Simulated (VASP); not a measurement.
# RbAlF4: NMR shieldings, part 2 of 3

Wanted: the shieldings and field gradients at the nuclei of RbAlF4. The cell has space group P4/mmm. The start is a cell from a database of measured crystal structures.

VASP 6.6.1, plane waves and PAW; the level of theory is named at each step.

So far. Step 2 (Ground state): The cell has a gap of 6.84 eV on this mesh and a pressure of -2.5 GPa, which holds the misfit of the given cell and coordinates with this functional, and any error of cutoff, mesh and data sets. Spin-orbit coupling is left out, which can shift or reorder these edges. Forces of up to 0.46 eV/Å remain in these settings, with PBE data sets under LDA.

**3. Shielding tensors**

This step: chemical shifts by linear response (GIPAW), LDA; plane waves and PAW (Rb_sv, Al, F) (VASP 6.6.1).

LCHIMAG computes the induced currents by linear response. It needs tightly converged orbitals and a cutoff well above the default; LEFG adds the field gradients at no cost.

File INCAR:

```
SYSTEM = RbAlF4
PREC = Accurate
ENCUT = 560
EDIFF = 1E-09
NELM = 100
ISMEAR = 0
SIGMA = 0.01
LREAL = .FALSE.
ALGO = Normal
GGA = CA
NBANDS = 26
LWAVE = .FALSE.
LCHARG = .FALSE.
KPAR = 2
LCHIMAG = .TRUE.
LEFG = .TRUE.
DQ = 0.001
ICHIBARE = 1
LNMR_SYM_RED = .TRUE.
```

File POSCAR:

```
RbAlF4
1.0
    3.6586000000      0.0000000000      0.0000000000
    0.0000000000      3.6586000000      0.0000000000
    0.0000000000      0.0000000000      6.3061000000
Rb Al F
1 1 4
Direct
    0.5000000000      0.5000000000      0.5000000000
    0.0000000000      0.0000000000      0.0000000000
    0.0000000000      0.0000000000      0.7230000000
    0.0000000000      0.0000000000      0.2770000000
    0.0000000000      0.5000000000      0.0000000000
    0.5000000000      0.0000000000      0.0000000000
```

File KPOINTS:

```
Automatic mesh
0
Gamma
6 6 4
0 0 0
```

The projector-augmented-wave data sets are Rb_sv, Al and F (LDA family, release 64).

On the command line:

```sh
> mpirun -np 2 vasp_std
```

The program printed:

```text
[banner, memory and clock lines left out]
running    2 mpi-ranks, on    1 nodes
 distrk:  each k-point on    1 cores,    2 groups
 distr:  one band on    1 cores,    1 groups

 POSCAR found type information on POSCAR RbAlF
 POSCAR found :  3 types and       6 ions
 LDA part: xc-table for (Slater(with rela. corr.)+CA(PZ))
 , standard interpolation
 POSCAR, INCAR and KPOINTS ok, starting setup
 FFT: planning ... GRIDC
 FFT: planning ... GRID_SOFT
 FFT: planning ... GRID
 WAVECAR not read
 entering main loop
       N       E                     dE             d eps       ncg     rms          rms(c)
DAV:   1     0.268871147650E+03    0.26887E+03   -0.23085E+04  1576   0.152E+03
DAV:   2    -0.238278571113E+02   -0.29270E+03   -0.28551E+03  1900   0.341E+02
DAV:   3    -0.374972230417E+02   -0.13669E+02   -0.13629E+02  2110   0.774E+01
DAV:   4    -0.379549310629E+02   -0.45771E+00   -0.45735E+00  2318   0.879E+00
DAV:   5    -0.379607073238E+02   -0.57763E-02   -0.57760E-02  2042   0.820E-01    0.101E+01
DAV:   6    -0.352757060621E+02    0.26850E+01   -0.10613E+01  1744   0.243E+01    0.421E+00
DAV:   7    -0.352143110878E+02    0.61395E-01   -0.52067E-01  1928   0.435E+00    0.221E+00
DAV:   8    -0.351653807183E+02    0.48930E-01   -0.72289E-02  1946   0.227E+00    0.601E-01
DAV:   9    -0.351582599859E+02    0.71207E-02   -0.15105E-02  2016   0.956E-01    0.181E-01
DAV:  10    -0.351584433919E+02   -0.18341E-03   -0.20243E-03  2086   0.301E-01    0.961E-02
DAV:  11    -0.351584868888E+02   -0.43497E-04   -0.38807E-04  2014   0.197E-01    0.266E-02
DAV:  12    -0.351584758175E+02    0.11071E-04   -0.80270E-05  1858   0.777E-02    0.650E-03
DAV:  13    -0.351584763115E+02   -0.49406E-06   -0.12599E-05  1868   0.249E-02    0.529E-03
DAV:  14    -0.351584759082E+02    0.40333E-06   -0.27982E-06  2020   0.155E-02    0.124E-03
DAV:  15    -0.351584759242E+02   -0.15965E-07   -0.18516E-07  1768   0.329E-03    0.610E-04
DAV:  16    -0.351584759174E+02    0.67430E-08   -0.26738E-08  1906   0.124E-03    0.170E-04
DAV:  17    -0.351584759175E+02   -0.10596E-09   -0.64167E-09  2022   0.607E-04
ion   1
     0.0000000     0.0000000    -0.0000000    -0.0824539    -0.0000000    -0.0000000
     0.0000512     0.0000000    -0.0000000    -0.0824539    -0.0000000    -0.0000000
     0.0000705     0.0000000    -0.0000000    -0.0824539    -0.0000000    -0.0000000
     0.0000971     0.0000000    -0.0000000    -0.0824539    -0.0000000    -0.0000000
     0.0001337     0.0000000    -0.0000000    -0.0824539    -0.0000000    -0.0000000

     0.0000000     0.0000000    -0.0000000    -0.9969268    -0.0000000    -0.0000000
     0.0000512     0.0000000    -0.0000000    -0.9968956    -0.0000000    -0.0000000
     0.0000705     0.0000000    -0.0000000    -0.9968794    -0.0000000    -0.0000000
     0.0000971     0.0000000    -0.0000000    -0.9968539    -0.0000000    -0.0000000
     0.0001337     0.0000000    -0.0000000    -0.9968140    -0.0000000    -0.0000000

ion   2
     0.0000000     0.0000000    -0.0000000     1.6118786     0.0000000     0.0000000
     0.0000349     0.0000000    -0.0000000     1.6118786     0.0000000     0.0000000
     0.0000480     0.0000000    -0.0000000     1.6118786     0.0000000     0.0000000
     0.0000661     0.0000000    -0.0000000     1.6118786     0.0000000     0.0000000
     0.0000910     0.0000000    -0.0000000     1.6118786     0.0000000     0.0000000

     0.0000000     0.0000000    -0.0000000    25.7917752     0.0000000     0.0000000
     0.0000349     0.0000000    -0.0000000    25.7917405     0.0000000     0.0000000
     0.0000480     0.0000000    -0.0000000    25.7917189     0.0000000     0.0000000
     0.0000661     0.0000000    -0.0000000    25.7916828     0.0000000     0.0000000
     0.0000910     0.0000000    -0.0000000    25.7916227     0.0000000     0.0000000

ion   3
     0.0000000     0.0000000     0.0000000    -8.8658048    -0.0000000    -0.0000000
     0.0000310     0.0000000     0.0000000    -8.8658047    -0.0000000    -0.0000000
     0.0000427     0.0000000     0.0000000    -8.8658046    -0.0000000    -0.0000000
     0.0000588     0.0000000     0.0000000    -8.8658045    -0.0000000    -0.0000000
     0.0000810     0.0000000     0.0000000    -8.8658042    -0.0000000    -0.0000000

     0.0000000     0.0000000     0.0000000   -42.0093579    -0.0000000    -0.0000000
     0.0000310     0.0000000     0.0000000   -42.0093410    -0.0000000    -0.0000000
     0.0000427     0.0000000     0.0000000   -42.0093298    -0.0000000    -0.0000000
     0.0000588     0.0000000     0.0000000   -42.0093109    -0.0000000    -0.0000000
     0.0000810     0.0000000     0.0000000   -42.0092791    -0.0000000    -0.0000000

ion   4
     0.0000000     0.0000000     0.0000000    -8.8658048     0.0000000     0.0000000
     0.0000310     0.0000000     0.0000000    -8.8658047     0.0000000     0.0000000
     0.0000427     0.0000000     0.0000000    -8.8658046     0.0000000     0.0000000
     0.0000588     0.0000000     0.0000000    -8.8658045     0.0000000     0.0000000
     0.0000810     0.0000000     0.0000000    -8.8658042     0.0000000     0.0000000

     0.0000000     0.0000000     0.0000000   -42.0093579     0.0000000     0.0000000
     0.0000310     0.0000000     0.0000000   -42.0093410     0.0000000     0.0000000
     0.0000427     0.0000000     0.0000000   -42.0093298     0.0000000     0.0000000
     0.0000588     0.0000000     0.0000000   -42.0093109     0.0000000     0.0000000
     0.0000810     0.0000000     0.0000000   -42.0092791     0.0000000     0.0000000

ion   5
     0.0000000    -0.0000000     0.0000000    10.1477882     0.0000000    16.0352526
     0.0000310    -0.0000000     0.0000000    10.1477881     0.0000000    16.0352524
     0.0000427    -0.0000000     0.0000000    10.1477880     0.0000000    16.0352523
     0.0000588    -0.0000000     0.0000000    10.1477878     0.0000000    16.0352520
     0.0000810    -0.0000000     0.0000000    10.1477875     0.0000000    16.0352515

     0.0000000    -0.0000000     0.0000000    45.9105529     0.0000000    73.1715391
     0.0000310    -0.0000000     0.0000000    45.9105347     0.0000000    73.1715099
     0.0000427    -0.0000000     0.0000000    45.9105226     0.0000000    73.1714907
     0.0000588    -0.0000000     0.0000000    45.9105022     0.0000000    73.1714581
     0.0000810    -0.0000000     0.0000000    45.9104680     0.0000000    73.1714034

ion   6
     0.0000000     0.0000000    -0.0000000    10.1477882    -0.0000000   -16.0352526
     0.0000310     0.0000000    -0.0000000    10.1477881    -0.0000000   -16.0352524
     0.0000427     0.0000000    -0.0000000    10.1477880    -0.0000000   -16.0352523
[...]
RLQ:   8    -0.219390054173E+01   -0.10835E-08   -0.20546E-09  1274   0.106E-04
RLQ:   9    -0.219390054180E+01   -0.62031E-10   -0.80492E-11   978   0.602E-05
BDIR= 3  IDIR= 1  IQ= -1
DAV:   1    -0.719100777107E+03   -0.71910E+03   -0.39236E-02  1736   0.120E+00
DAV:   2    -0.719101012092E+03   -0.23498E-03   -0.23498E-03  1966   0.258E-01
DAV:   3    -0.719101016154E+03   -0.40624E-05   -0.40623E-05  2078   0.233E-02
DAV:   4    -0.719101016210E+03   -0.55579E-07   -0.55538E-07  2222   0.258E-03
DAV:   5    -0.719101016210E+03   -0.31309E-09   -0.44247E-09  1852   0.196E-04
       N       E                     dE             d eps       ncg     rms
RMM:   1    -0.130412892723E+03   -0.13041E+03   -0.13319E+02  2456   0.629E+01
RMM:   2    -0.132719349955E+03   -0.23065E+01   -0.78761E+00  2777   0.825E+00
RMM:   3    -0.132893204564E+03   -0.17385E+00   -0.29219E-01  2784   0.137E+00
RMM:   4    -0.132899873477E+03   -0.66689E-02   -0.16929E-02  2844   0.277E-01
RMM:   5    -0.132900234353E+03   -0.36088E-03   -0.75139E-04  2855   0.556E-02
RMM:   6    -0.132900248510E+03   -0.14157E-04   -0.28104E-05  2750   0.112E-02
RMM:   7    -0.132900249558E+03   -0.10479E-05   -0.28033E-06  2413   0.271E-03
RMM:   8    -0.132900249601E+03   -0.43551E-07   -0.88554E-08  1801   0.553E-04
RMM:   9    -0.132900249604E+03   -0.26175E-08   -0.58949E-09  1363   0.153E-04
RMM:  10    -0.132900249604E+03   -0.10502E-09   -0.20845E-10   999   0.680E-05
BDIR= 3  IDIR= 1  IQ=  0
DAV:   1    -0.719121952583E+03   -0.71912E+03   -0.78250E-10   954   0.199E-04
DAV:   2    -0.719121952583E+03   -0.12915E-09   -0.66898E-11   926   0.550E-05
       N       E                     dE             d eps       ncg     rms
RMM:   1    -0.130403014269E+03   -0.13040E+03   -0.13320E+02  2456   0.629E+01
RMM:   2    -0.132707115916E+03   -0.23041E+01   -0.78572E+00  2779   0.824E+00
RMM:   3    -0.132879851031E+03   -0.17274E+00   -0.28961E-01  2777   0.136E+00
RMM:   4    -0.132886464015E+03   -0.66130E-02   -0.16797E-02  2832   0.276E-01
RMM:   5    -0.132886821688E+03   -0.35767E-03   -0.74376E-04  2820   0.553E-02
RMM:   6    -0.132886835677E+03   -0.13989E-04   -0.27832E-05  2706   0.111E-02
RMM:   7    -0.132886836683E+03   -0.10058E-05   -0.26742E-06  2334   0.262E-03
RMM:   8    -0.132886836723E+03   -0.40061E-07   -0.81006E-08  1728   0.534E-04
RMM:   9    -0.132886836725E+03   -0.25109E-08   -0.56340E-09  1325   0.151E-04
RMM:  10    -0.132886836725E+03   -0.10112E-09   -0.20439E-10   960   0.678E-05
BDIR= 3  IDIR= 1  IQ=  1
DAV:   1    -0.719142367718E+03   -0.71914E+03   -0.39225E-02  1756   0.120E+00
DAV:   2    -0.719142604670E+03   -0.23695E-03   -0.23695E-03  1974   0.259E-01
DAV:   3    -0.719142608870E+03   -0.41997E-05   -0.41997E-05  2070   0.234E-02
DAV:   4    -0.719142608926E+03   -0.56512E-07   -0.56556E-07  2220   0.259E-03
DAV:   5    -0.719142608926E+03   -0.38426E-09   -0.46801E-09  1862   0.199E-04
       N       E                     dE             d eps       ncg     rms
RMM:   1    -0.130392208880E+03   -0.13039E+03   -0.13321E+02  2458   0.629E+01
RMM:   2    -0.132694001675E+03   -0.23018E+01   -0.78389E+00  2780   0.824E+00
RMM:   3    -0.132865635163E+03   -0.17163E+00   -0.28709E-01  2782   0.136E+00
RMM:   4    -0.132872195398E+03   -0.65602E-02   -0.16678E-02  2846   0.275E-01
RMM:   5    -0.132872550211E+03   -0.35481E-03   -0.73699E-04  2854   0.551E-02
RMM:   6    -0.132872564116E+03   -0.13905E-04   -0.27802E-05  2754   0.111E-02
RMM:   7    -0.132872565121E+03   -0.10053E-05   -0.26789E-06  2410   0.265E-03
RMM:   8    -0.132872565163E+03   -0.41572E-07   -0.87712E-08  1801   0.548E-04
RMM:   9    -0.132872565165E+03   -0.25265E-08   -0.56072E-09  1369   0.149E-04
RMM:  10    -0.132872565165E+03   -0.98993E-10   -0.19741E-10  1001   0.668E-05
BDIR= 3  IDIR= 2  IQ= -1
DAV:   1    -0.719106770047E+03   -0.71911E+03   -0.40242E-02  1676   0.120E+00
DAV:   2    -0.719106995643E+03   -0.22560E-03   -0.22560E-03  1962   0.259E-01
DAV:   3    -0.719106998344E+03   -0.27007E-05   -0.27006E-05  2062   0.201E-02
DAV:   4    -0.719106998387E+03   -0.43259E-07   -0.43271E-07  2116   0.222E-03
DAV:   5    -0.719106998387E+03   -0.29468E-09   -0.25889E-09  1736   0.175E-04
       N       E                     dE             d eps       ncg     rms
RMM:   1    -0.123931181256E+03   -0.12393E+03   -0.11785E+02  2525   0.619E+01
RMM:   2    -0.125780666896E+03   -0.18495E+01   -0.68812E+00  2863   0.776E+00
RMM:   3    -0.125923978280E+03   -0.14331E+00   -0.26412E-01  2877   0.135E+00
RMM:   4    -0.125930188875E+03   -0.62106E-02   -0.16347E-02  2915   0.280E-01
RMM:   5    -0.125930530346E+03   -0.34147E-03   -0.68229E-04  2962   0.574E-02
RMM:   6    -0.125930543407E+03   -0.13062E-04   -0.27191E-05  2883   0.115E-02
RMM:   7    -0.125930544364E+03   -0.95675E-06   -0.23312E-06  2618   0.270E-03
RMM:   8    -0.125930544405E+03   -0.41173E-07   -0.83573E-08  1961   0.570E-04
RMM:   9    -0.125930544408E+03   -0.25886E-08   -0.54154E-09  1500   0.160E-04
RMM:  10    -0.125930544408E+03   -0.13047E-09   -0.29714E-10  1145   0.712E-05
BDIR= 3  IDIR= 2  IQ=  0
DAV:   1    -0.719121952583E+03   -0.71912E+03   -0.78254E-10   954   0.199E-04
DAV:   2    -0.719121952583E+03    0.60140E-10   -0.65996E-11   926   0.550E-05
       N       E                     dE             d eps       ncg     rms
RMM:   1    -0.123936201545E+03   -0.12394E+03   -0.11792E+02  2525   0.620E+01
RMM:   2    -0.125786864299E+03   -0.18507E+01   -0.68800E+00  2863   0.776E+00
RMM:   3    -0.125929848894E+03   -0.14298E+00   -0.26321E-01  2870   0.135E+00
RMM:   4    -0.125936039669E+03   -0.61908E-02   -0.16302E-02  2902   0.280E-01
RMM:   5    -0.125936380226E+03   -0.34056E-03   -0.68053E-04  2914   0.571E-02
RMM:   6    -0.125936393223E+03   -0.12996E-04   -0.26913E-05  2829   0.114E-02
RMM:   7    -0.125936394177E+03   -0.95442E-06   -0.23256E-06  2548   0.269E-03
RMM:   8    -0.125936394218E+03   -0.41047E-07   -0.82797E-08  1901   0.566E-04
RMM:   9    -0.125936394221E+03   -0.25738E-08   -0.54069E-09  1472   0.160E-04
RMM:  10    -0.125936394221E+03   -0.12915E-09   -0.29485E-10  1105   0.712E-05
BDIR= 3  IDIR= 2  IQ=  1
DAV:   1    -0.719136958299E+03   -0.71914E+03   -0.40233E-02  1678   0.120E+00
DAV:   2    -0.719137184768E+03   -0.22647E-03   -0.22647E-03  1966   0.259E-01
DAV:   3    -0.719137187543E+03   -0.27744E-05   -0.27744E-05  2058   0.201E-02
DAV:   4    -0.719137187587E+03   -0.44136E-07   -0.44115E-07  2118   0.223E-03
DAV:   5    -0.719137187587E+03   -0.36061E-09   -0.28045E-09  1736   0.177E-04
       N       E                     dE             d eps       ncg     rms
RMM:   1    -0.123940297623E+03   -0.12394E+03   -0.11801E+02  2527   0.620E+01
RMM:   2    -0.125791480363E+03   -0.18512E+01   -0.68724E+00  2862   0.776E+00
RMM:   3    -0.125934690618E+03   -0.14321E+00   -0.26453E-01  2879   0.135E+00
RMM:   4    -0.125940861721E+03   -0.61711E-02   -0.16191E-02  2914   0.279E-01
RMM:   5    -0.125941201838E+03   -0.34012E-03   -0.68424E-04  2962   0.575E-02
RMM:   6    -0.125941214802E+03   -0.12964E-04   -0.26650E-05  2882   0.114E-02
RMM:   7    -0.125941215749E+03   -0.94668E-06   -0.23128E-06  2620   0.270E-03
RMM:   8    -0.125941215790E+03   -0.40720E-07   -0.82150E-08  1961   0.567E-04
RMM:   9    -0.125941215792E+03   -0.25542E-08   -0.53546E-09  1498   0.159E-04
RMM:  10    -0.125941215792E+03   -0.12778E-09   -0.29226E-10  1140   0.710E-05
       N       E                     dE             d eps       ncg     rms
RLQ:   1    -0.208021357565E+01   -0.20802E+01   -0.27247E+00  2110   0.637E+00
RLQ:   2    -0.213679379330E+01   -0.56580E-01   -0.11975E-01  2522   0.958E-01
RLQ:   3    -0.213905130509E+01   -0.22575E-02   -0.46487E-03  2504   0.151E-01
RLQ:   4    -0.213917056452E+01   -0.11926E-03   -0.26274E-04  2442   0.309E-02
RLQ:   5    -0.213917674137E+01   -0.61768E-05   -0.14681E-05  2109   0.635E-03
RLQ:   6    -0.213917706951E+01   -0.32814E-06   -0.59819E-07  1779   0.133E-03
RLQ:   7    -0.213917708226E+01   -0.12750E-07   -0.25789E-08  1295   0.290E-04
RLQ:   8    -0.213917708290E+01   -0.64278E-09   -0.14488E-09   951   0.938E-05
```

The job ended after 9 min (2 MPI ranks of AMD EPYC 9R45, shared host; peak memory 0.9 GiB; 15 min of CPU time).

[end of part 2 of 3]

[Lines on the potential files, build, host, timing and source positions are cut from VASP's logs without a mark.]

[Logs are printed without paths, hosts, clocks, repeated set-up lines and the standing remarks that a program may print on its own settings, such as how far it seeks lower states.]

[Hosts, paths, dates, database ids (printed as entryN), source tags and the programs' standing remarks are cut or masked in the printed files.]
